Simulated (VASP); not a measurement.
# LaB2Pt2C (I4/mmm) in VASP: reference runs

Reference runs on LaB2Pt2C: the cell as given and a disturbed copy.

All numbers are computed with VASP 6.6.1; they aren't measurements. Logs are shortened: lines on timing, memory, paths and dates and some standing lists are left out, and cuts for length are marked.

## Step 1: The crystal as given

It takes space group I4/mmm (No. 139, tetragonal). The conventional cell has a = 3.899 Å, b = 3.899 Å, c = 10.788 Å, α = 90.00°, β = 90.00°, γ = 90.00°. Pt (site symmetry -4m2) is surrounded by 4 B at 2.29 Å. La (site symmetry 4/mmm) has 4 C at 2.76 Å and 8 B at 3.13 Å as nearest neighbours. C (site symmetry 4/mmm) is surrounded by 2 B at 1.49 Å. B (site symmetry 4mm) is surrounded by 1 C at 1.49 Å.

The cell comes from a database or a generator and needn't be the stable form of this composition.

## Step 2: Single point, PBE

File INCAR:

```
SYSTEM = LaB2Pt2C
ALGO = Normal
EDIFF = 1E-7
ENCUT = 520
GGA = PE
ISIF = 2
ISMEAR = -1
LASPH = .TRUE.
LCHARG = .TRUE.
LELF = .TRUE.
LREAL = .FALSE.
LVHAR = .TRUE.
LWAVE = .FALSE.
NBANDS = 30
NELM = 80
PREC = Accurate
SIGMA = 0.05
```

File KPOINTS:

```
k-points
0
G
  10 10 10
  0 0 0
```

File POSCAR:

```
LaB2Pt2C
1.0
   -1.9494000000      1.9494000000      5.3939020000
    1.9494000000     -1.9494000000      5.3939020000
    1.9494000000      1.9494000000     -5.3939020000
Pt La C B
2 1 1 2
Direct
    0.2500000000      0.7500000000      0.5000000000
    0.7500000000      0.2500000000      0.5000000000
    0.0000000000      0.0000000000      0.0000000000
    0.5000000000      0.5000000000      0.0000000000
    0.6378150000      0.6378150000      0.0000000000
    0.3621850000      0.3621850000      0.0000000000
```

Potentials or basis: VASP PAW PBE potentials, release 64 (Pt, La, C, B).

Run with:

```console
> cat potpaw_PBE.64/Pt/POTCAR potpaw_PBE.64/La/POTCAR potpaw_PBE.64/C/POTCAR potpaw_PBE.64/B/POTCAR > POTCAR
> mpirun -np 1 vasp_std > vasp.out
```

OUTCAR:

```text
SYSTEM = LaB2Pt2C
   EDIFF = 1E-7
   ENCUT = 520
   GGA = PE
   ISIF = 2
   ISMEAR = -1
   LASPH = .TRUE.
   LREAL = .FALSE.
   NELM = 80
   PREC = Accurate

 ion  position               nearest neighbor table
   1  0.250  0.750  0.500-   6 2.29   5 2.29   6 2.29   5 2.29   2 2.76   2 2.76   2 2.76   2 2.76
                             3 3.33   3 3.33   3 3.33   3 3.33
   2  0.750  0.250  0.500-   6 2.29   5 2.29   6 2.29   5 2.29   1 2.76   1 2.76   1 2.76   1 2.76
                             3 3.33   3 3.33   3 3.33   3 3.33
   3  0.000  0.000  0.000-   4 2.76   4 2.76   4 2.76   4 2.76   2 3.33   1 3.33   2 3.33   1 3.33
                             2 3.33   2 3.33   1 3.33   1 3.33
   4  0.500  0.500  0.000-   5 1.49   6 1.49   3 2.76   3 2.76   3 2.76   3 2.76
   5  0.638  0.638  0.000-   4 1.49   2 2.29   1 2.29   1 2.29   2 2.29
   6  0.362  0.362  0.000-   4 1.49   2 2.29   1 2.29   1 2.29   2 2.29

  LATTYP: Found a body centered tetragonal cell.
 ALAT       =     3.8988000000
 C/A-ratio  =     2.7669549605

  Lattice vectors:

 A1 = (  -1.9494000000,   1.9494000000,   5.3939020000)
 A2 = (   1.9494000000,  -1.9494000000,   5.3939020000)
 A3 = (   1.9494000000,   1.9494000000,  -5.3939020000)

Analysis of symmetry for initial positions (statically):
=====================================================================
 Subroutine PRICEL returns:
 Original cell was already a primitive cell.

 Routine SETGRP: Setting up the symmetry group for a
 body centered tetragonal supercell.

 Subroutine GETGRP returns: Found 16 space group operations
 (whereof 16 operations were pure point group operations)
 out of a pool of 16 trial point group operations.

The static configuration has the point symmetry D_4h.

Analysis of symmetry for dynamics (positions and initial velocities):
=====================================================================
 Subroutine PRICEL returns:
 Original cell was already a primitive cell.

 Routine SETGRP: Setting up the symmetry group for a
 body centered tetragonal supercell.

 Subroutine GETGRP returns: Found 16 space group operations
 (whereof 16 operations were pure point group operations)
 out of a pool of 16 trial point group operations.

The dynamic configuration has the point symmetry D_4h.

 Subroutine INISYM returns: Found 16 space group operations
 (whereof 16 operations are pure point group operations),
 and found     1 'primitive' translations

----------------------------------------------------------------------------------------

                                     Primitive cell

  volume of cell :      81.9908

  direct lattice vectors                    reciprocal lattice vectors
    -1.949400000  1.949400000  5.393902000     0.000000000  0.256489176  0.092697272
     1.949400000 -1.949400000  5.393902000     0.256489176  0.000000000  0.092697272
     1.949400000  1.949400000 -5.393902000     0.256489176  0.256489176  0.000000000

  length of vectors
     6.057598493  6.057598493  6.057598493     0.272726019  0.272726019  0.362730472

  position of ions in fractional coordinates (direct lattice)
     0.250000000  0.750000000  0.500000000
     0.750000000  0.250000000  0.500000000
     0.000000000  0.000000000  0.000000000
     0.500000000  0.500000000  0.000000000
     0.637815000  0.637815000  0.000000000
     0.362185000  0.362185000  0.000000000

  ion indices of the primitive-cell ions
   primitive index   ion index
                 1           1
                 2           2
                 3           3
                 4           4
                 5           5
                 6           6

----------------------------------------------------------------------------------------

 KPOINTS: k-points

Automatic generation of k-mesh.
 Grid dimensions read from file:
 generate k-points for:   10   10   10

 Generating k-lattice:

  Cartesian coordinates                     Fractional coordinates (reciprocal lattice)
     0.000000000  0.025648918  0.009269727     0.100000000  0.000000000  0.000000000
     0.025648918  0.000000000  0.009269727     0.000000000  0.100000000  0.000000000
     0.025648918  0.025648918  0.000000000     0.000000000  0.000000000  0.100000000

  Length of vectors
     0.027272602  0.027272602  0.036273047

  Shift w.r.t. Gamma in fractional coordinates (k-lattice)
     0.000000000  0.000000000  0.000000000

 Subroutine IBZKPT returns following result:
 ===========================================

 Found    102 irreducible k-points:

 Following reciprocal coordinates:
            Coordinates               Weight
  0.000000  0.000000  0.000000      1.000000
  0.100000 -0.000000  0.000000      8.000000
  0.200000 -0.000000  0.000000      8.000000
  0.300000  0.000000  0.000000      8.000000
  0.400000  0.000000 -0.000000      8.000000
  0.500000  0.000000 -0.000000      4.000000
[... 16 lines left out ...]
  0.300000  0.300000  0.000000      8.000000
  0.400000  0.300000 -0.000000     16.000000
 [... further k-points ...]
   k-points           NKPTS =    102   k-points in BZ     NKDIM =    102   number of bands    NBANDS=     30
   number of dos      NEDOS =    301   number of ions     NIONS =      6
   total plane-waves  NPLWV = 110592
   dimension x,y,z NGX =    48 NGY =   48 NGZ =   48
   dimension x,y,z NGXF=    96 NGYF=   96 NGZF=   96
   ions per type =               2   1   1   2
   NGX,Y,Z   is equivalent  to a cutoff of  13.17, 13.17, 13.17 a.u.
   NGXF,Y,Z  is equivalent  to a cutoff of  26.35, 26.35, 26.35 a.u.
 SYSTEM =  LaB2Pt2C
   PREC   = accura    normal or accurate (medium, high low for compatibility)
   ISTART =      0    job   : 0-new  1-cont  2-samecut
   ICHARG =      2    charge: 1-file 2-atom 10-const
   ISPIN  =      1    spin polarized calculation?
   LNONCOLLINEAR =      F non collinear calculations
   LSORBIT =      F    spin-orbit coupling
   LASPH  =      T    aspherical Exc in radial PAW
   ENCUT  =  520.0 eV  38.22 Ry    6.18 a.u.  11.26 11.26 11.26*2*pi/ulx,y,z
   NELM   =     80;   NELMIN=  2; NELMDL= -5     # of ELM steps
   EDIFF  = 0.1E-06   stopping-criterion for ELM
   LREAL  =      F    real-space projection
   EDIFFG = 0.1E-05   stopping-criterion for IOM
   NSW    =      0    number of steps for IOM
   IBRION =     -1    ionic relax: 0-MD 1-quasi-New 2-CG
   NFREE  =      0    steps in history (QN), initial steepest desc. (CG)
   ISIF   =      2    stress and relaxation
   ISYM   =      2    0-nonsym 1-usesym 2-fastsym
   POTIM  = 0.5000    time-step for ionic-motion
   TEBEG  =    0.0;   TEEND  =   0.0 temperature during run
   PSTRESS=    0.0 pullay stress
   NELECT =      41.0000    total number of electrons
   NUPDOWN=      -1.0000    fix difference up-down
   EMIN   =  10.00;   EMAX   =-10.00  energy-range for DOS
   EFERMI =   0.00;   METHOD = LEGACY
   ISMEAR =    -1;   SIGMA  =   0.05  broadening in eV -4-tet -1-fermi 0-gaus
   EFERMI_NEDOS =   21; number of points for ismear=-14 and -15
   IALGO  =     38    algorithm
   IMIX   =      4    mixing-type and parameters
     AMIX     =   0.40;   BMIX     =  1.00
     AMIX_MAG =   1.60;   BMIX_MAG =  1.00
  volume/ion in A,a.u.               =      13.67        92.22
  Fermi-wavevector in a.u.,A,eV,Ry     =   1.299415  2.455538 22.973148  1.688479
  Thomas-Fermi vector in A             =   2.430680
   LORBIT       =      0    0 simple, 1 ext, 2 COOP (PROOUT), +10 PAW based schemes
   GGA     = PE    functional components
   LHFCALC =     F    Hartree Fock is set to
   AEXX    =    0.0000 exact exchange contribution
   IVDW    =     0    specifies the selected vdW correction
   LEPSILON=     F    determine dielectric tensor
   LRPA    =     F    only Hartree local field effects (RPA)
 non-spin polarized calculation
  energy-cutoff  :      520.00
  volume of cell :       81.99
 maximum number of plane-waves:      2229
 NGX is ok and might be reduce to    48
   NGX = 23   NGY = 23   NGZ = 23

 number of electron      41.0000000 magnetization

 Free energy of the ion-electron system (eV)
  ---------------------------------------------------
  ext. energy  EPLUGINS =         0.00000000
  ---------------------------------------------------
  free energy    TOTEN  =       -43.57950243 eV

  energy without entropy =      -43.56273623  energy(sigma->0) =      -43.57111933

 E-fermi :   9.8341     XC(G=0): -11.9349

 val. band max:        9.8325661069   @ k =  -0.4000   0.5000   0.3000
 cond. band min:       9.8397399871   @ k =  -0.1000  -0.3000   0.1000
 fundamental gap:      0.0071738802
 Fermi energy:         9.8341019759

 k-point     1 :       0.0000    0.0000    0.0000
  band No.  band energies     occupation
      1     -22.5640      2.00000
      2      -6.4863      2.00000
      3      -6.1817      2.00000
      4      -6.1817      2.00000
      5      -3.2906      2.00000
      6       0.0684      2.00000
[... 22 lines left out ...]
     29      12.7925      0.00000
     30      12.9209      0.00000

 k-point     2 :       0.1000   -0.0000    0.0000
  band No.  band energies     occupation
      1     -22.5590      2.00000
      2      -6.4804      2.00000
      3      -6.3173      2.00000
      4      -6.1691      2.00000
      5      -3.1194      2.00000
      6       0.1224      2.00000
[... 22 lines left out ...]
     29      12.7551      0.00000
     30      12.8309      0.00000

 k-point     3 :       0.2000   -0.0000    0.0000
  band No.  band energies     occupation
      1     -22.5458      2.00000
      2      -6.6242      2.00000
      3      -6.4616      2.00000
      4      -6.1355      2.00000
      5      -2.7139      2.00000
      6       0.2254      2.00000
[... 682 lines left out ...]
     29      12.4960      0.00000
     30      13.0709      0.00000

 k-point    24 :       0.4000    0.3000   -0.0000
  band No.  band energies     occupation
      1     -22.4845      2.00000
      2      -6.8791      2.00000
      3      -6.5529      2.00000
      4      -6.3601      2.00000
      5      -2.5256      2.00000
      6       0.4311      2.00000
[... 22 lines left out ...]
     29      12.4963      0.00000
     30      13.1038      0.00000

 [... further k-points ...]

------------------------ aborting loop because EDIFF is reached ----------------------------------------

  FORCE on cell =-STRESS in cart. coord.  units (eV):
  Direction    XX          YY          ZZ          XY          YZ          ZX
  --------------------------------------------------------------------------------------
  -------------------------------------------------------------------------------------
  Total       -0.3001901     -0.3001901     -0.2379141      0.0000000      0.0000000      0.0000000
  in kB       -5.8659990     -5.8659990     -4.6490675      0.0000000      0.0000000      0.0000000
  external PRESSURE =      -5.4603552 kB  Pullay stress =       0.0000000 kB

 VOLUME and BASIS-vectors are now :
 -----------------------------------------------------------------------------
  energy-cutoff  :      520.00
  volume of cell :       81.99
      direct lattice vectors                 reciprocal lattice vectors
    -1.949400000  1.949400000  5.393902000     0.000000000  0.256489176  0.092697272
     1.949400000 -1.949400000  5.393902000     0.256489176  0.000000000  0.092697272
     1.949400000  1.949400000 -5.393902000     0.256489176  0.256489176  0.000000000

 POSITION                                       TOTAL-FORCE (eV/Angst)
 -----------------------------------------------------------------------------------
      1.94940     -0.00000      2.69695         0.000000      0.000000     -0.000000
     -0.00000      1.94940      2.69695         0.000000      0.000000     -0.000000
      0.00000      0.00000      0.00000         0.000000      0.000000     -0.000000
      0.00000      0.00000      5.39390         0.000000      0.000000     -0.000000
      0.00000      0.00000      6.88062        -0.000000     -0.000000      0.080444
      0.00000      0.00000      3.90718        -0.000000     -0.000000     -0.080444
 -----------------------------------------------------------------------------------
    total drift:                                0.000000     -0.000000      0.000000

  FREE ENERGIE OF THE ION-ELECTRON SYSTEM (eV)
  ---------------------------------------------------
  free  energy   TOTEN  =       -43.5795024277 eV

  energy  without entropy=      -43.5627362257  energy(sigma->0) =      -43.57111933
```

It took 6.8 min on 1 thread of AMD EPYC 9R45 (Zen 5), shared host; peak memory 0.52 GiB.

Results:

| Item | Value |
| --- | --- |
| Free energy | -43.5795 eV |
| Pressure | -0.5 GPa |
| Largest force | 0.080 eV/Å |
| Band gap on the k mesh | none (metal or under the smearing width) |

Forces on the atoms (eV/Å):
```
Pt   0.000  0.000  0.000
Pt   0.000  0.000  0.000
La   0.000  0.000  0.000
C    0.000  0.000  0.000
B    0.000  0.000  0.080
B    0.000  0.000 -0.080
```

Levels at points of the mesh, in eV from the Fermi level:
```tsv
k point	band 18	band 19	band 20	band 21	band 22	band 23
(0.00, 0.00, 0.00)	-1.63	-1.20	-1.20	-0.57	-0.21	0.29
(0.50, 0.00, 0.00)	-3.53	-2.58	-2.32	0.88	1.69	1.82
(0.50, 0.50, 0.00)	-2.37	-2.33	-2.08	-1.09	0.41	1.36
(0.50, 0.50, 0.50)	-1.71	-1.70	-0.21	0.89	1.27	1.27
```

## Step 3: Single point, PBE (atoms moved at random, drawn with an rms of 0.05 Å)

File INCAR:

```
SYSTEM = LaB2Pt2C
PREC     = Accurate       ! precision mode
ENCUT    = 520            ! plane-wave cutoff, eV
EDIFF    = 1E-7           ! SCF threshold, eV
ISMEAR   = -1             ! smearing method
SIGMA    = 0.05           ! smearing width, eV
LREAL    = .FALSE.        ! projectors in reciprocal space
LASPH    = .TRUE.         ! aspherical terms in the spheres
NELM     = 100            ! most SCF steps
ALGO     = Normal         ! electronic algorithm
ISIF     = 2              ! what is computed and relaxed
LWAVE    = .FALSE.        ! write WAVECAR
LCHARG   = .TRUE.         ! write CHGCAR
GGA      = PE             ! functional
LELF     = .TRUE.         ! ELF
LVHAR    = .TRUE.       
NBANDS   = 30             ! bands
```

File KPOINTS:

```
regular mesh
0
G
  10 10 10
  0 0 0
```

File POSCAR:

```
LaB2Pt2C
1.0
   -1.9494000000      1.9494000000      5.3939020000
    1.9494000000     -1.9494000000      5.3939020000
    1.9494000000      1.9494000000     -5.3939020000
Pt La C B
2 1 1 2
Direct
    0.2332160000      0.7448180000      0.4809490000
    0.7397340000      0.2410940000      0.4779040000
    0.0109220000      0.0015000000      0.0174350000
    0.4967540000      0.4901430000     -0.0142250000
    0.6435920000      0.6289490000      0.0006410000
    0.3584620000      0.3717310000      0.0009810000
```

Potentials or basis: VASP PAW PBE potentials, release 64 (Pt, La, C, B).

Run with:

```console
> cat potpaw_PBE.64/Pt/POTCAR potpaw_PBE.64/La/POTCAR potpaw_PBE.64/C/POTCAR potpaw_PBE.64/B/POTCAR > POTCAR
> mpirun -np 1 vasp_std > vasp.out
```

OUTCAR:

```text
SYSTEM = LaB2Pt2C
   PREC = Accurate
   ENCUT = 520
   EDIFF = 1E-7
   ISMEAR = -1
   LREAL = .FALSE.
   LASPH = .TRUE.
   NELM = 100
   ISIF = 2
   GGA = PE

 ion  position               nearest neighbor table
   1  0.233  0.745  0.481-   5 2.22   6 2.28   6 2.35   5 2.37   2 2.73   2 2.75   2 2.77   2 2.79
                             3 3.25   3 3.32   3 3.36   3 3.39
   2  0.740  0.241  0.478-   6 2.28   5 2.30   6 2.32   5 2.33   1 2.73   1 2.75   1 2.77   1 2.79
                             3 3.26   3 3.31   3 3.33   3 3.42
   3  0.011  0.002  0.017-   4 2.67   4 2.75   4 2.77   4 2.84   1 3.25   2 3.26   2 3.31   1 3.32
                             2 3.33   1 3.36   1 3.39   2 3.42
   4  0.497  0.490  0.986-   5 1.46   6 1.47   3 2.67   3 2.75   3 2.77   3 2.84
   5  0.644  0.629  0.001-   4 1.46   1 2.22   2 2.30   2 2.33   1 2.37
   6  0.358  0.372  0.001-   4 1.47   1 2.28   2 2.28   2 2.32   1 2.35
[... 1002 lines left out ...]
  in kB       -4.0503771     -5.9006043     24.3588004      0.6429890      2.3888321      1.2773161
  external PRESSURE =       4.8026063 kB  Pullay stress =       0.0000000 kB

 VOLUME and BASIS-vectors are now :
 -----------------------------------------------------------------------------
  energy-cutoff  :      520.00
  volume of cell :       81.99
      direct lattice vectors                 reciprocal lattice vectors
    -1.949400000  1.949400000  5.393902000     0.000000000  0.256489176  0.092697272
     1.949400000 -1.949400000  5.393902000     0.256489176  0.000000000  0.092697272
     1.949400000  1.949400000 -5.393902000     0.256489176  0.256489176  0.000000000

 POSITION                                       TOTAL-FORCE (eV/Angst)
 -----------------------------------------------------------------------------------
      1.93488     -0.05975      2.68123        -0.183130      0.455369      0.054874
     -0.04042      1.90367      2.71272         0.326843     -0.028368     -0.085629
      0.01562      0.05236     -0.02704        -0.220490     -0.385949      0.194424
      1.90878      1.93456      0.00605         0.246634      0.142203     -0.218079
     -0.02730      0.02979      6.86050         0.033487     -0.258316      0.786374
      0.02778     -0.02395      3.93330        -0.203344      0.075060     -0.731963
 -----------------------------------------------------------------------------------
    total drift:                                0.000055      0.000119     -0.000050

  FREE ENERGIE OF THE ION-ELECTRON SYSTEM (eV)
  ---------------------------------------------------
  free  energy   TOTEN  =       -43.5115750298 eV

  energy  without entropy=      -43.4951780773  energy(sigma->0) =      -43.50337655
```

Wall time 56 min (1 thread of Intel Xeon Platinum 8259CL at 2.50GHz (Skylake/Cascade Lake), shared host); peak memory 1.4 GiB.

What came out:

```
Free energy            : -43.5116 eV
Pressure               : 0.5 GPa
Largest force          : 0.828 eV/Å
Band gap on the k mesh : none (metal or under the smearing width)
```

Forces on the atoms (eV/Å):
```
Pt  -0.183  0.455  0.055
Pt   0.327 -0.028 -0.086
La  -0.220 -0.386  0.194
C    0.247  0.142 -0.218
B    0.033 -0.258  0.786
B   -0.203  0.075 -0.732
```

Stress tensor (GPa, compression positive):
```
-0.41  0.06  0.13
 0.06 -0.59  0.24
 0.13  0.24  2.44
```

Levels at points of the mesh, in eV from the Fermi level:
| k point | band 18 | band 19 | band 20 | band 21 | band 22 | band 23 |
| --- | --- | --- | --- | --- | --- | --- |
| (0.00, 0.00, 0.00) | -1.63 | -1.17 | -1.12 | -0.53 | -0.14 | 0.22 |
| (0.50, 0.00, 0.00) | -3.46 | -2.65 | -2.37 | 0.88 | 1.70 | 1.82 |
| (0.00, 0.50, 0.00) | -3.47 | -2.56 | -2.32 | 0.83 | 1.68 | 1.83 |
| (0.00, 0.50, 0.50) | -3.45 | -2.66 | -2.29 | 0.83 | 1.66 | 1.77 |
| (0.50, 0.00, 0.50) | -3.43 | -2.58 | -2.42 | 0.89 | 1.68 | 1.81 |
| (0.50, 0.50, 0.00) | -2.34 | -2.32 | -2.04 | -1.12 | 0.47 | 1.42 |
| (0.00, 0.00, 0.50) | -2.35 | -2.29 | -2.04 | -1.13 | 0.47 | 1.41 |
| (0.50, 0.50, 0.50) | -1.73 | -1.61 | -0.15 | 0.91 | 1.31 | 1.34 |

The run has no spin-orbit coupling, so splittings on La, Pt are missing.
